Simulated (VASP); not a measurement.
# LiHPd (P4/mmm) in VASP: a series of runs

Runs on LiHPd. Level: PBEsol. Tasks: single point.

Everything below comes from runs of VASP 6.6.1. Logs are shortened: lines on timing, memory, paths and dates and some standing lists are left out, and cuts for length are marked.

**1. The cell of the first run**

Symmetry: P4/mmm, No. 123, tetragonal system. Conventional cell: a = 2.699 Å, b = 2.699 Å, c = 3.984 Å, α = 90.00°, β = 90.00°, γ = 90.00°. Li (site symmetry 4/mmm) is surrounded by 2 H at 1.99 Å. H (site symmetry 4/mmm) is surrounded by 4 Pd at 1.91 Å and 2 Li at 1.99 Å. Around Pd (site symmetry 4/mmm) lie 4 H at 1.91 Å.

The cell comes from a database or a generator and needn't be the stable form of this composition.

**2. Single point, PBEsol (biaxial strain in the a-b plane, c and atoms relaxed: -2.0 %)**

Input file INCAR:

```
PREC = Accurate ; ENCUT = 520
EDIFF = 1E-7 ; ISMEAR = 0
SIGMA = 0.1 ; LREAL = F
LASPH = T ; NELM = 80
ALGO = Normal ; ISIF = 2
LWAVE = F ; LCHARG = F
GGA = PS ; NBANDS = 14
```

Input file KPOINTS:

```
regular mesh
0
Gamma
  16 16 10
```

Input file POSCAR:

```
LiHPd
1.0
    2.6989486993      0.0000000000      0.0000000000
    0.0000000000      2.6989486993      0.0000000000
    0.0000000000      0.0000000000      3.9837762215
Li H Pd
1 1 1
Direct
    0.5000000000      0.5000000000      0.5000000000
    0.5000000000      0.5000000000      0.0000000000
    0.0000000000      0.0000000000      0.0000000000
```

Potentials or basis: VASP PAW PBE potentials, release 64 (Li_sv, H, Pd).

Launch:

```sh
cat potpaw_PBE.64/Li_sv/POTCAR potpaw_PBE.64/H/POTCAR potpaw_PBE.64/Pd/POTCAR > POTCAR
mpirun -np 1 vasp_std > vasp.out
```

OUTCAR:

```text
PREC = Accurate
   ENCUT = 520
   EDIFF = 1E-7
   ISMEAR = 0
   LREAL = F
   LASPH = T
   NELM = 80
   ISIF = 2
   GGA = PS

 ion  position               nearest neighbor table
   1  0.500  0.500  0.500-   3 2.76   3 2.76   3 2.76   3 2.76   3 2.76   3 2.76   3 2.76   3 2.76

   2  0.500  0.500  0.000-   3 1.91   3 1.91   3 1.91   3 1.91
   3  0.000  0.000  0.000-   2 1.91   2 1.91   2 1.91   2 1.91   1 2.76   1 2.76   1 2.76   1 2.76
                             1 2.76   1 2.76   1 2.76   1 2.76

  LATTYP: Found a simple tetragonal cell.
 ALAT       =     2.6989486993
 C/A-ratio  =     1.4760474041

  Lattice vectors:

 A1 = (   2.6989486993,   0.0000000000,   0.0000000000)
 A2 = (   0.0000000000,   2.6989486993,   0.0000000000)
 A3 = (   0.0000000000,   0.0000000000,   3.9837762215)

Analysis of symmetry for initial positions (statically):
=====================================================================
 Subroutine PRICEL returns:
 Original cell was already a primitive cell.

 Routine SETGRP: Setting up the symmetry group for a
 simple tetragonal supercell.

 Subroutine GETGRP returns: Found 16 space group operations
 (whereof 16 operations were pure point group operations)
 out of a pool of 16 trial point group operations.

The static configuration has the point symmetry D_4h.

Analysis of symmetry for dynamics (positions and initial velocities):
=====================================================================
 Subroutine PRICEL returns:
 Original cell was already a primitive cell.

 Routine SETGRP: Setting up the symmetry group for a
 simple tetragonal supercell.

 Subroutine GETGRP returns: Found 16 space group operations
 (whereof 16 operations were pure point group operations)
 out of a pool of 16 trial point group operations.

The dynamic configuration has the point symmetry D_4h.

 Subroutine INISYM returns: Found 16 space group operations
 (whereof 16 operations are pure point group operations),
 and found     1 'primitive' translations

----------------------------------------------------------------------------------------

                                     Primitive cell

  volume of cell :      29.0191

  direct lattice vectors                    reciprocal lattice vectors
     2.698948699  0.000000000  0.000000000     0.370514638  0.000000000  0.000000000
     0.000000000  2.698948699  0.000000000     0.000000000  0.370514638  0.000000000
     0.000000000  0.000000000  3.983776221     0.000000000  0.000000000  0.251018116

  length of vectors
     2.698948699  2.698948699  3.983776221     0.370514638  0.370514638  0.251018116

  position of ions in fractional coordinates (direct lattice)
     0.500000000  0.500000000  0.500000000
     0.500000000  0.500000000  0.000000000
     0.000000000  0.000000000  0.000000000

  ion indices of the primitive-cell ions
   primitive index   ion index
                 1           1
                 2           2
                 3           3

----------------------------------------------------------------------------------------

 KPOINTS: regular mesh

Automatic generation of k-mesh.
 Grid dimensions read from file:
 generate k-points for:   16   16   10

 Generating k-lattice:

  Cartesian coordinates                     Fractional coordinates (reciprocal lattice)
     0.023157165  0.000000000  0.000000000     0.062500000  0.000000000  0.000000000
     0.000000000  0.023157165  0.000000000     0.000000000  0.062500000  0.000000000
     0.000000000  0.000000000  0.025101812     0.000000000  0.000000000  0.100000000

  Length of vectors
     0.023157165  0.023157165  0.025101812

  Shift w.r.t. Gamma in fractional coordinates (k-lattice)
     0.000000000  0.000000000  0.000000000

 Subroutine IBZKPT returns following result:
 ===========================================

 Found    270 irreducible k-points:

 Following reciprocal coordinates:
            Coordinates               Weight
  0.000000  0.000000  0.000000      1.000000
  0.062500  0.000000  0.000000      4.000000
  0.125000  0.000000  0.000000      4.000000
  0.187500  0.000000  0.000000      4.000000
  0.250000  0.000000  0.000000      4.000000
  0.312500  0.000000  0.000000      4.000000
[... 16 lines left out ...]
  0.437500  0.125000  0.000000      8.000000
  0.500000  0.125000  0.000000      4.000000
 [... further k-points ...]
   k-points           NKPTS =    270   k-points in BZ     NKDIM =    270   number of bands    NBANDS=     14
   number of dos      NEDOS =    301   number of ions     NIONS =      3
   total plane-waves  NPLWV =  12000
   dimension x,y,z NGX =    20 NGY =   20 NGZ =   30
   dimension x,y,z NGXF=    40 NGYF=   40 NGZF=   60
   ions per type =               1   1   1
   NGX,Y,Z   is equivalent  to a cutoff of  12.32, 12.32, 12.52 a.u.
   NGXF,Y,Z  is equivalent  to a cutoff of  24.64, 24.64, 25.04 a.u.
 SYSTEM =  unknown system
   PREC   = accura    normal or accurate (medium, high low for compatibility)
   ISTART =      0    job   : 0-new  1-cont  2-samecut
   ICHARG =      2    charge: 1-file 2-atom 10-const
   ISPIN  =      1    spin polarized calculation?
   LNONCOLLINEAR =      F non collinear calculations
   LSORBIT =      F    spin-orbit coupling
   LASPH  =      T    aspherical Exc in radial PAW
   ENCUT  =  520.0 eV  38.22 Ry    6.18 a.u.   5.02  5.02  7.41*2*pi/ulx,y,z
   NELM   =     80;   NELMIN=  2; NELMDL= -5     # of ELM steps
   EDIFF  = 0.1E-06   stopping-criterion for ELM
   LREAL  =      F    real-space projection
   EDIFFG = 0.1E-05   stopping-criterion for IOM
   NSW    =      0    number of steps for IOM
   IBRION =     -1    ionic relax: 0-MD 1-quasi-New 2-CG
   NFREE  =      0    steps in history (QN), initial steepest desc. (CG)
   ISIF   =      2    stress and relaxation
   ISYM   =      2    0-nonsym 1-usesym 2-fastsym
   POTIM  = 0.5000    time-step for ionic-motion
   TEBEG  =    0.0;   TEEND  =   0.0 temperature during run
   PSTRESS=    0.0 pullay stress
   NELECT =      14.0000    total number of electrons
   NUPDOWN=      -1.0000    fix difference up-down
   EMIN   =  10.00;   EMAX   =-10.00  energy-range for DOS
   EFERMI =   0.00;   METHOD = LEGACY
   ISMEAR =     0;   SIGMA  =   0.10  broadening in eV -4-tet -1-fermi 0-gaus
   EFERMI_NEDOS =   21; number of points for ismear=-14 and -15
   IALGO  =     38    algorithm
   IMIX   =      4    mixing-type and parameters
     AMIX     =   0.40;   BMIX     =  1.00
     AMIX_MAG =   1.60;   BMIX_MAG =  1.00
  volume/ion in A,a.u.               =       9.67        65.28
  Fermi-wavevector in a.u.,A,eV,Ry     =   1.283974  2.426358 22.430406  1.648588
  Thomas-Fermi vector in A             =   2.416195
   LORBIT       =      0    0 simple, 1 ext, 2 COOP (PROOUT), +10 PAW based schemes
   GGA     = PS    functional components
   LHFCALC =     F    Hartree Fock is set to
   AEXX    =    0.0000 exact exchange contribution
   IVDW    =     0    specifies the selected vdW correction
   LEPSILON=     F    determine dielectric tensor
   LRPA    =     F    only Hartree local field effects (RPA)
 non-spin polarized calculation
 Gauss-broadening in eV      SIGMA  =   0.10
  energy-cutoff  :      520.00
  volume of cell :       29.02
 maximum number of plane-waves:       808
   NGX = 11   NGY = 11   NGZ = 15

 number of electron      13.9999987 magnetization

 Free energy of the ion-electron system (eV)
  ---------------------------------------------------
  ext. energy  EPLUGINS =         0.00000000
  ---------------------------------------------------
  free energy    TOTEN  =       -12.49903173 eV

  energy without entropy =      -12.49679263  energy(sigma->0) =      -12.49791218

 E-fermi :   6.7099     XC(G=0): -11.1740

 val. band max:        6.7040090398   @ k =   0.5000   0.2500   0.5000
 cond. band min:       6.7134226227   @ k =   0.5000   0.0625   0.5000
 fundamental gap:      0.0094135829
 Fermi energy:         6.7098643341

 k-point     1 :       0.0000    0.0000    0.0000
  band No.  band energies     occupation
      1     -38.5623      2.00000
      2      -3.0741      2.00000
      3       1.4177      2.00000
      4       2.1373      2.00000
      5       4.6649      2.00000
      6       4.6649      2.00000
      7       5.1519      2.00000
      8       7.5141      0.00000
      9      12.1883      0.00000
     10      17.6900      0.00000
     11      17.6900      0.00000
     12      21.9557      0.00000
     13      22.6581      0.00000
     14      25.8408      0.00000

 k-point     2 :       0.0625    0.0000    0.0000
  band No.  band energies     occupation
      1     -38.5613      2.00000
      2      -2.9803      2.00000
      3       1.4698      2.00000
      4       2.1643      2.00000
      5       4.4759      2.00000
      6       4.6731      2.00000
      7       5.0799      2.00000
      8       7.7597      0.00000
      9      12.0624      0.00000
     10      17.1414      0.00000
     11      17.8237      0.00000
     12      21.5943      0.00000
     13      23.2785      0.00000
     14      25.5877      0.00000

 k-point     3 :       0.1250    0.0000    0.0000
  band No.  band energies     occupation
      1     -38.5583      2.00000
      2      -2.7036      2.00000
      3       1.6172      2.00000
      4       2.2426      2.00000
      5       4.0434      2.00000
      6       4.6968      2.00000
      7       4.8815      2.00000
      8       8.3663      0.00000
      9      11.6656      0.00000
     10      16.1236      0.00000
     11      18.2078      0.00000
     12      20.6035      0.00000
     13      24.3688      0.00000
     14      24.8321      0.00000
[... 324 lines left out ...]
 k-point    23 :       0.4375    0.1250    0.0000
  band No.  band energies     occupation
      1     -38.5325      2.00000
      2       0.1133      2.00000
      3       2.0888      2.00000
      4       2.3133      2.00000
      5       3.0433      2.00000
      6       4.4771      2.00000
      7       4.5246      2.00000
      8       8.2972      0.00000
      9      13.1603      0.00000
     10      13.8051      0.00000
     11      16.4288      0.00000
     12      17.3519      0.00000
     13      21.0197      0.00000
     14      22.5241      0.00000

 k-point    24 :       0.5000    0.1250    0.0000
  band No.  band energies     occupation
      1     -38.5315      2.00000
      2       0.3054      2.00000
      3       1.9801      2.00000
      4       2.2534      2.00000
      5       3.0813      2.00000
      6       4.5375      2.00000
      7       4.5931      2.00000
      8       8.0734      0.00000
      9      13.1044      0.00000
     10      14.8428      0.00000
     11      15.2890      0.00000
     12      17.3083      0.00000
     13      21.4118      0.00000
     14      22.1464      0.00000

 [... further k-points ...]

------------------------ aborting loop because EDIFF is reached ----------------------------------------

  FORCE on cell =-STRESS in cart. coord.  units (eV):
  Direction    XX          YY          ZZ          XY          YZ          ZX
  --------------------------------------------------------------------------------------
  -------------------------------------------------------------------------------------
  Total        1.3353484      1.3353484     -0.0146174      0.0000000      0.0000000      0.0000000
  in kB       73.7260523     73.7260523     -0.8070423      0.0000000      0.0000000      0.0000000
  external PRESSURE =      48.8816875 kB  Pullay stress =       0.0000000 kB

 VOLUME and BASIS-vectors are now :
 -----------------------------------------------------------------------------
  energy-cutoff  :      520.00
  volume of cell :       29.02
      direct lattice vectors                 reciprocal lattice vectors
     2.698948699  0.000000000  0.000000000     0.370514638  0.000000000  0.000000000
     0.000000000  2.698948699  0.000000000     0.000000000  0.370514638  0.000000000
     0.000000000  0.000000000  3.983776221     0.000000000  0.000000000  0.251018116

 POSITION                                       TOTAL-FORCE (eV/Angst)
 -----------------------------------------------------------------------------------
      1.34947      1.34947      1.99189         0.000000      0.000000      0.000000
      1.34947      1.34947      0.00000         0.000000      0.000000      0.000000
      0.00000      0.00000      0.00000         0.000000      0.000000      0.000000
 -----------------------------------------------------------------------------------
    total drift:                                0.000000      0.000000     -0.000000

  FREE ENERGIE OF THE ION-ELECTRON SYSTEM (eV)
  ---------------------------------------------------
  free  energy   TOTEN  =       -12.4990317278 eV

  energy  without entropy=      -12.4967926276  energy(sigma->0) =      -12.49791218
```

It took 29 s on 1 thread of Intel Xeon 6975P-C (Granite Rapids), shared host; peak memory 0.23 GiB.

Results:

```
Free energy            : -12.4990 eV
Band gap on the k mesh : none (metal or under the smearing width)
```

Caveat: the cutoff is under 1.25 times the usual one of these potentials, so pressure, stress and relaxed cells hold a basis-set (Pulay) error; the PAW data sets were made with another functional, which shifts forces and pressure a little.

[end of part 1 of 2]
